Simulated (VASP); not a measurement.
# A VASP study of Mn2SeS (TPSS + D3): structure first, properties next, part 4 of 4

Wanted: the relaxed cell of Mn2SeS and its properties. The cell is invented: it takes the structure of COD entry 1010117, MnSe (space group 216 there), with some of its atoms replaced by other elements, volume scaled by an estimate. It may not be a known or stable phase.

VASP 6.6.1; TPSS with D3, spin-polarised from an antiferromagnetic start; plane waves and PAW (Se, Mn_pv, S); invented cell.

Still holding for the runs below: The magnetic state follows from one typed start and may not be the lowest.

So far, gap on the k-mesh (eV): step 2 (rough relaxation of the start cell) 0.622; step 3 (relaxing cell and atoms (TPSS + D3)) 0.480; step 4 (single point with fields (TPSS + D3)) 0.480. The relaxed cell has a = 3.982, c = 18.671 Å (conventional setting).

## (5) Band structure (TPSS + D3)

The mesh alone shows little of the dispersion and can miss band extrema, so KPOINTS_OPT adds a path through the symmetry points after the self-consistent cycle.

Contents of INCAR:

```
SYSTEM = Mn2SeS
PREC = Accurate
ENCUT = 400
EDIFF = 1E-06
NELM = 100
ISMEAR = 0
SIGMA = 0.05
LREAL = .FALSE.
ALGO = Normal
METAGGA = TPSS
IVDW = 11
LASPH = .TRUE.
NBANDS = 36
ISPIN = 2
MAGMOM = -0.042 4.104 -4.092 0.029
LMAXMIX = 4
LORBIT = 11
LWAVE = .FALSE.
LCHARG = .FALSE.
KPAR = 2
```

Contents of POSCAR:

```
Mn2SeS
1.0
    1.9907618452      1.1493666902      6.2236121997
   -1.9907618452      1.1493666902      6.2236121997
    0.0000000000     -2.2987333804      6.2236121997
Se Mn S
1 2 1
Direct
    0.6230048757      0.6230048757      0.6230048757
    0.4933337483      0.4933337483      0.4933337483
    0.0057673158      0.0057673158      0.0057673158
    0.1278940603      0.1278940603      0.1278940603
```

Contents of KPOINTS:

```
Automatic mesh
0
Gamma
6 6 6
0 0 0
```

Contents of KPOINTS_OPT:

```
Line mode
16
Line-mode
Reciprocal
  0.00000000   0.00000000   0.00000000 GAMMA
  0.50000000   0.00000000   0.00000000 L

  0.50000000   0.00000000   0.00000000 L
  0.50000000   0.18940407  -0.18940407 B1

  0.81059593   0.50000000   0.18940407 B
  0.50000000   0.50000000   0.50000000 Z

  0.50000000   0.50000000   0.50000000 Z
  0.00000000   0.00000000   0.00000000 GAMMA

  0.00000000   0.00000000   0.00000000 GAMMA
  0.34470204   0.00000000  -0.34470204 X

  0.65529796   0.34470204   0.00000000 Q
  0.50000000   0.50000000   0.00000000 F

  0.50000000   0.50000000   0.00000000 F
  0.65529796   0.65529796   0.18940407 P1

  0.65529796   0.65529796   0.18940407 P1
  0.50000000   0.50000000   0.50000000 Z

  0.50000000   0.00000000   0.00000000 L
  0.81059593   0.34470204   0.34470204 P
```

Potentials, in the order of the species: Se, Mn_pv and S (PBE family, release 64).

On the command line:

```
mpirun -np 2 vasp_std
```

What it wrote:

```text
[... set-up lines as in an earlier step ...]
 entering main loop
       N       E                     dE             d eps       ncg     rms          rms(c)
DAV:   1     0.318637494818E+03    0.31864E+03   -0.16947E+04  4792   0.934E+02
DAV:   2    -0.214818401844E+02   -0.34012E+03   -0.32138E+03  4772   0.303E+02
DAV:   3    -0.453151595936E+02   -0.23833E+02   -0.23501E+02  5492   0.943E+01
DAV:   4    -0.456916065487E+02   -0.37645E+00   -0.37590E+00  5140   0.117E+01
DAV:   5    -0.456961609918E+02   -0.45544E-02   -0.45542E-02  5204   0.137E+00    0.154E+01
DAV:   6    -0.557555808327E+02   -0.10059E+02   -0.44054E+01  4688   0.576E+01    0.106E+01
DAV:   7    -0.559899035597E+02   -0.23432E+00   -0.21836E+00  4876   0.125E+01    0.656E+00
DAV:   8    -0.560028732923E+02   -0.12970E-01   -0.18137E-01  5080   0.317E+00    0.322E+00
DAV:   9    -0.560125619987E+02   -0.96887E-02   -0.13010E-01  5308   0.262E+00    0.172E+00
DAV:  10    -0.560104878489E+02    0.20741E-02   -0.42293E-02  5224   0.169E+00    0.728E-01
DAV:  11    -0.560096955904E+02    0.79226E-03   -0.49318E-03  5164   0.545E-01    0.306E-01
DAV:  12    -0.560099602272E+02   -0.26464E-03   -0.27118E-03  5028   0.357E-01    0.105E-01
DAV:  13    -0.560100203592E+02   -0.60132E-04   -0.26756E-04  5056   0.131E-01    0.557E-02
DAV:  14    -0.560100558025E+02   -0.35443E-04   -0.63625E-05  4996   0.496E-02    0.302E-02
DAV:  15    -0.560100849715E+02   -0.29169E-04   -0.38319E-05  4920   0.372E-02    0.122E-02
DAV:  16    -0.560100879810E+02   -0.30095E-05   -0.28536E-06  5168   0.132E-02    0.461E-03
DAV:  17    -0.560100899280E+02   -0.19470E-05   -0.12075E-06  4180   0.708E-03    0.284E-03
DAV:  18    -0.560100901320E+02   -0.20396E-06   -0.10249E-06  4236   0.515E-03
   1 F= -.57565996E+02 E0= -.57565996E+02  d E =-.193620E-12  mag=    -0.0000
 Start KPOINTS_OPT (optional k-point list driver)
k-point batch [1-32\144]
       N       E                     dE             ncg
DAV:   1    -0.585607765618E+04   -0.31479E+05     4960
DAV:   2    -0.165494238173E+05   -0.10693E+05     4836
DAV:   3    -0.172462600983E+05   -0.69684E+03     5452
DAV:   4    -0.172570213514E+05   -0.10761E+02     5096
DAV:   5    -0.172571780261E+05   -0.15667E+00     5144
DAV:   6    -0.172571825336E+05   -0.45075E-02     5216
DAV:   7    -0.172571827087E+05   -0.17513E-03     5252
DAV:   8    -0.172571827169E+05   -0.81717E-05     4008
DAV:   9    -0.172571827173E+05   -0.37238E-06     2896
[...]
k-point batch [129-144\144]
       N       E                     dE             ncg
DAV:   1     0.740161695360E+04   -0.19575E+05     2512
DAV:   2     0.212579518486E+04   -0.52758E+04     2376
DAV:   3     0.178512034702E+04   -0.34067E+03     2720
DAV:   4     0.177986848857E+04   -0.52519E+01     2640
DAV:   5     0.177979202721E+04   -0.76461E-01     2664
DAV:   6     0.177978983066E+04   -0.21965E-02     2676
DAV:   7     0.177978974509E+04   -0.85577E-04     2676
DAV:   8     0.177978974108E+04   -0.40114E-05     2188
DAV:   9     0.177978974089E+04   -0.18176E-06     1556
```

The job ended after 16 min (2 MPI ranks of Intel Xeon 6975P-C (Granite Rapids), shared host; peak memory 0.95 GiB; 32 min of CPU time).

Parts of OUTCAR (step 5):

```text
   k-points           NKPTS =     32   k-points in BZ     NKDIM =     32   number of bands    NBANDS=     36

   NELECT =      38.0000    total number of electrons

 E-fermi :   4.7932

 spin component 1
 k-point     1 :       0.0000    0.0000    0.0000
  band No.  band energies     occupation
    ...
     15       2.2444      1.00000
     16       2.2444      1.00000
     17       3.3839      1.00000
     18       4.2663      1.00000
     19       4.2663      1.00000
     20       5.9303      0.00000
     21       5.9303      0.00000
     22       6.1426      0.00000
     23       7.3398      0.00000
     24       7.5495      0.00000
    ...

 k-point     2 :       0.1667    0.0000    0.0000
  band No.  band energies     occupation
    ...
     15       2.0110      1.00000
     16       2.2118      1.00000
     17       3.1533      1.00000
     18       3.5807      1.00000
     19       3.9401      1.00000
     20       5.7326      0.00000
     21       5.9586      0.00000
     22       6.7131      0.00000
     23       6.9935      0.00000
     24       7.2697      0.00000
    ...

 Edisp (eV)   -1.55591

  Total       0.00786     0.00786    -0.04427     0.00000    -0.00000     0.00000
  in kB       0.14740     0.14740    -0.83010     0.00000    -0.00000     0.00000
  external pressure =       -0.18 kB  Pullay stress =        0.00 kB

 POSITION                                       TOTAL-FORCE (eV/Angst)
 -----------------------------------------------------------------------------------
      0.00000      0.00000     11.63202         0.000000      0.000000     -0.001442
      0.00000      0.00000      9.21095         0.000000     -0.000000     -0.002563
      0.00000      0.00000      0.10768         0.000000     -0.000000     -0.000431
      0.00000      0.00000      2.38789         0.000000      0.000000      0.004435
 -----------------------------------------------------------------------------------
    total drift:                                0.000000      0.000018     -0.001286

  FREE ENERGIE OF THE ION-ELECTRON SYSTEM (eV)
  ---------------------------------------------------
  free  energy   TOTEN  =       -57.5659962555 eV

  energy  without entropy=      -57.5659962555  energy(sigma->0) =      -57.56599626

[... 9 parts as in an earlier step ...]

[... 13 further parts left out ...]
```

Spin-orbit coupling is off here; it would split degenerate levels.

Numbers from this step:

| Property | Result |
| --- | --- |
| bands | 36 |
| Fermi energy | 4.793 eV |
| pressure | -0.01784 GPa |
| least gap on mesh and path | 0.4795 eV |
| least direct gap on mesh and path | 1.326 eV |

Spin up. The electronic bands at the labelled points (eV, zero at the valence-band top; v1 is the highest filled band, c1 the lowest empty one):

| point | v4 | v3 | v2 | v1 | c1 | c2 | c3 | c4 |
| --- | --- | --- | --- | --- | --- | --- | --- | --- |
| Γ | -2.32 | -1.18 | -0.30 | -0.30 | 1.36 | 1.36 | 1.58 | 2.77 |
| 0.47 of the way | -2.39 | -1.71 | -1.25 | -0.86 | 1.09 | 1.41 | 1.94 | 2.42 |
| L | -2.56 | -2.55 | -1.75 | -1.44 | 1.05 | 1.45 | 1.55 | 1.63 |
| 0.53 of the way | -2.51 | -2.37 | -1.84 | -1.71 | 0.77 | 1.36 | 1.54 | 1.64 |
| B1 | -2.50 | -2.15 | -1.96 | -1.64 | 0.75 | 1.15 | 1.58 | 1.85 |
| jump to B | -2.50 | -2.15 | -1.96 | -1.64 | 0.75 | 1.15 | 1.58 | 1.85 |
| 0.47 of the way | -2.54 | -1.74 | -1.14 | -1.01 | 0.94 | 1.20 | 1.67 | 2.16 |
| Z | -2.51 | -1.08 | -0.27 | -0.27 | 1.44 | 1.44 | 1.82 | 2.86 |
| 0.47 of the way | -2.42 | -1.14 | -0.29 | -0.29 | 1.41 | 1.41 | 1.74 | 2.91 |
| Γ | -2.32 | -1.18 | -0.30 | -0.30 | 1.36 | 1.36 | 1.58 | 2.77 |
| 0.53 of the way | -2.51 | -2.10 | -1.69 | -1.14 | 1.05 | 1.39 | 1.69 | 1.87 |
| X | -2.50 | -2.16 | -1.96 | -1.68 | 0.72 | 1.18 | 1.58 | 1.82 |
| jump to Q | -2.50 | -2.16 | -1.96 | -1.68 | 0.72 | 1.18 | 1.58 | 1.82 |
| 0.47 of the way | -2.62 | -2.23 | -1.81 | -1.34 | 0.86 | 1.13 | 1.59 | 1.84 |
| F | -2.60 | -2.45 | -1.45 | -1.29 | 1.00 | 1.27 | 1.47 | 1.68 |
| 0.47 of the way | -2.60 | -2.45 | -1.45 | -1.32 | 1.01 | 1.27 | 1.47 | 1.67 |
| P1 | -2.59 | -2.46 | -1.43 | -1.39 | 1.05 | 1.29 | 1.47 | 1.64 |
| 0.53 of the way | -2.52 | -1.40 | -0.91 | -0.75 | 1.01 | 1.32 | 1.67 | 2.33 |
| Z | -2.51 | -1.08 | -0.27 | -0.27 | 1.44 | 1.44 | 1.82 | 2.86 |
| jump to L | -2.56 | -2.55 | -1.75 | -1.44 | 1.05 | 1.45 | 1.55 | 1.63 |
| 0.53 of the way | -2.57 | -2.52 | -1.63 | -1.44 | 1.06 | 1.45 | 1.51 | 1.58 |
| P | -2.59 | -2.46 | -1.43 | -1.39 | 1.05 | 1.29 | 1.47 | 1.64 |

Of the projections kept (Se, Mn, S), the largest for each band there; the rest of the weight can lie on other orbitals:

| point | v4 | v3 | v2 | v1 | c1 | c2 | c3 | c4 |
| --- | --- | --- | --- | --- | --- | --- | --- | --- |
| Γ | Mn 0.66 | Mn 0.77 | Mn 0.71 | Mn 0.71 | Mn 0.94 | Mn 0.94 | Mn 0.50 | Mn 0.73 |
| L | Mn 0.78 | Mn 0.91 | Mn 0.79 | Mn 0.70 | Mn 0.94 | Mn 0.97 | Mn 0.99 | Mn 0.93 |
| B1 | Mn 0.93 | Mn 0.81 | Mn 0.84 | Mn 0.72 | Mn 0.95 | Mn 0.97 | Mn 0.94 | Mn 0.95 |
| B | Mn 0.93 | Mn 0.81 | Mn 0.84 | Mn 0.72 | Mn 0.95 | Mn 0.97 | Mn 0.94 | Mn 0.95 |
| Z | Mn 0.64 | Mn 0.79 | Mn 0.70 | Mn 0.70 | Mn 0.92 | Mn 0.92 | Mn 0.89 | Mn 0.82 |
| Γ | Mn 0.66 | Mn 0.77 | Mn 0.71 | Mn 0.71 | Mn 0.94 | Mn 0.94 | Mn 0.50 | Mn 0.73 |

Spin down. Electronic bands along the path, in eV, zero at the valence-band top; v1 is the highest filled band, c1 the lowest empty one:

| point | v4 | v3 | v2 | v1 | c1 | c2 | c3 | c4 |
| --- | --- | --- | --- | --- | --- | --- | --- | --- |
| Γ | -2.63 | -0.94 | 0.00 | 0.00 | 1.33 | 1.33 | 1.90 | 2.67 |
| 0.47 of the way | -2.62 | -1.66 | -0.93 | -0.57 | 1.08 | 1.39 | 1.90 | 2.30 |
| L | -2.51 | -2.41 | -1.90 | -1.13 | 0.93 | 1.28 | 1.47 | 1.74 |
| 0.53 of the way | -2.45 | -2.27 | -1.89 | -1.49 | 0.59 | 1.25 | 1.49 | 1.59 |
| B1 | -2.47 | -2.00 | -1.78 | -1.61 | 0.51 | 1.09 | 1.44 | 1.75 |
| jump to B | -2.47 | -2.00 | -1.78 | -1.61 | 0.51 | 1.09 | 1.44 | 1.75 |
| 0.47 of the way | -2.65 | -1.47 | -1.25 | -0.80 | 0.97 | 1.13 | 1.79 | 2.04 |
| Z | -2.70 | -1.11 | -0.11 | -0.11 | 1.50 | 1.50 | 2.03 | 2.98 |
| 0.47 of the way | -2.67 | -1.06 | -0.06 | -0.06 | 1.42 | 1.42 | 2.10 | 2.83 |
| Γ | -2.63 | -0.94 | 0.00 | 0.00 | 1.33 | 1.33 | 1.90 | 2.67 |
| 0.53 of the way | -2.61 | -2.04 | -1.44 | -0.89 | 1.09 | 1.30 | 1.57 | 1.80 |
| X | -2.48 | -2.00 | -1.78 | -1.66 | 0.48 | 1.15 | 1.40 | 1.75 |
| jump to Q | -2.48 | -2.00 | -1.78 | -1.66 | 0.48 | 1.15 | 1.40 | 1.75 |
| 0.47 of the way | -2.53 | -2.09 | -1.68 | -1.18 | 0.63 | 1.01 | 1.35 | 1.88 |
| F | -2.56 | -2.29 | -1.38 | -0.94 | 0.74 | 1.13 | 1.28 | 1.93 |
| 0.47 of the way | -2.56 | -2.28 | -1.42 | -0.95 | 0.78 | 1.13 | 1.28 | 1.93 |
| P1 | -2.56 | -2.26 | -1.54 | -0.98 | 0.88 | 1.15 | 1.30 | 1.88 |
| 0.53 of the way | -2.69 | -1.21 | -1.07 | -0.46 | 1.03 | 1.29 | 2.04 | 2.17 |
| Z | -2.70 | -1.11 | -0.11 | -0.11 | 1.50 | 1.50 | 2.03 | 2.98 |
| jump to L | -2.51 | -2.41 | -1.90 | -1.13 | 0.93 | 1.28 | 1.47 | 1.74 |
| 0.53 of the way | -2.52 | -2.35 | -1.80 | -1.07 | 0.94 | 1.25 | 1.40 | 1.75 |
| P | -2.56 | -2.26 | -1.54 | -0.98 | 0.88 | 1.15 | 1.30 | 1.88 |

Of the projections kept (Se, Mn, S), the largest for each band there; the rest of the weight can lie on other orbitals:

| point | v4 | v3 | v2 | v1 | c1 | c2 | c3 | c4 |
| --- | --- | --- | --- | --- | --- | --- | --- | --- |
| Γ | Mn 0.89 | Mn 0.76 | Mn 0.62 | Mn 0.62 | Mn 0.93 | Mn 0.93 | Mn 0.38 | Mn 0.76 |
| L | Mn 0.93 | Mn 0.92 | Mn 0.79 | Mn 0.67 | Mn 0.98 | Mn 0.96 | Mn 0.97 | Mn 0.94 |
| B1 | Mn 0.91 | Mn 0.86 | Mn 0.81 | Mn 0.76 | Mn 0.98 | Mn 0.97 | Mn 0.94 | Mn 0.94 |
| B | Mn 0.91 | Mn 0.86 | Mn 0.81 | Mn 0.76 | Mn 0.98 | Mn 0.97 | Mn 0.94 | Mn 0.94 |
| Z | Mn 0.91 | Mn 0.79 | Mn 0.63 | Mn 0.63 | Mn 0.90 | Mn 0.90 | Mn 0.91 | Mn 0.86 |
| Γ | Mn 0.89 | Mn 0.76 | Mn 0.62 | Mn 0.62 | Mn 0.93 | Mn 0.93 | Mn 0.38 | Mn 0.76 |

The path finds the gap of the mesh within 0.02 eV, so the mesh comes close to both band edges.

## (6) What came out

| Property | Result |
| --- | --- |
| relaxed volume | 21.36 Å³/atom |
| relaxed conventional cell a, b, c | 3.982, 3.982, 18.671 Å; angles 90.0, 90.0, 120.0° |
| space group after relaxing, within 0.02 Å | R3m (No. 160) |
| moment of the cell (6×6×6 mesh) | 0 μB |
| largest site moment (6×6×6 mesh) | 4.10 μB on Mn2 |
| band gap | 0.480 eV, indirect (least direct gap of that run 1.33 eV) |

What this shows: With TPSS + D3, Mn2SeS relaxes to 21.36 Å³/atom in space group R3m, has an indirect gap of 0.480 eV and keeps moments of up to 4.10 μB (6×6×6 mesh). Band structure (TPSS + D3), spin up: The path shows an indirect gap of 0.99 eV (valence top at Z, conduction bottom between L and B1). The least direct gap is 1.65 eV. Band structure (TPSS + D3), spin down: The path shows an indirect gap of 0.48 eV (valence top at Γ, conduction bottom at X). The least direct gap is 1.33 eV. Semilocal functionals usually underestimate gaps. Spin-orbit coupling is left out; it would split some degenerate bands. Only the typed magnetic starts were tried, so the magnetic ground state may differ and with it the other results. No search among competing phases was made. All values are for a static lattice at zero temperature.

[Lines on the potential files, build, host, timing and source positions are cut from VASP's logs without a mark.]

[Logs are printed without paths, hosts, clocks, repeated set-up lines and the standing remarks that a program may print on its own settings, such as how far it seeks lower states.]

[Hosts, paths, dates, database ids (printed as entryN), source tags and the programs' standing remarks are cut or masked in the printed files.]

[A measured line is paired with the nearest computed mode of its activity, which favours agreement.]

[In band tables of VASP the shares of atoms and orbitals are scaled to a sum of 1 inside the atoms' spheres.]
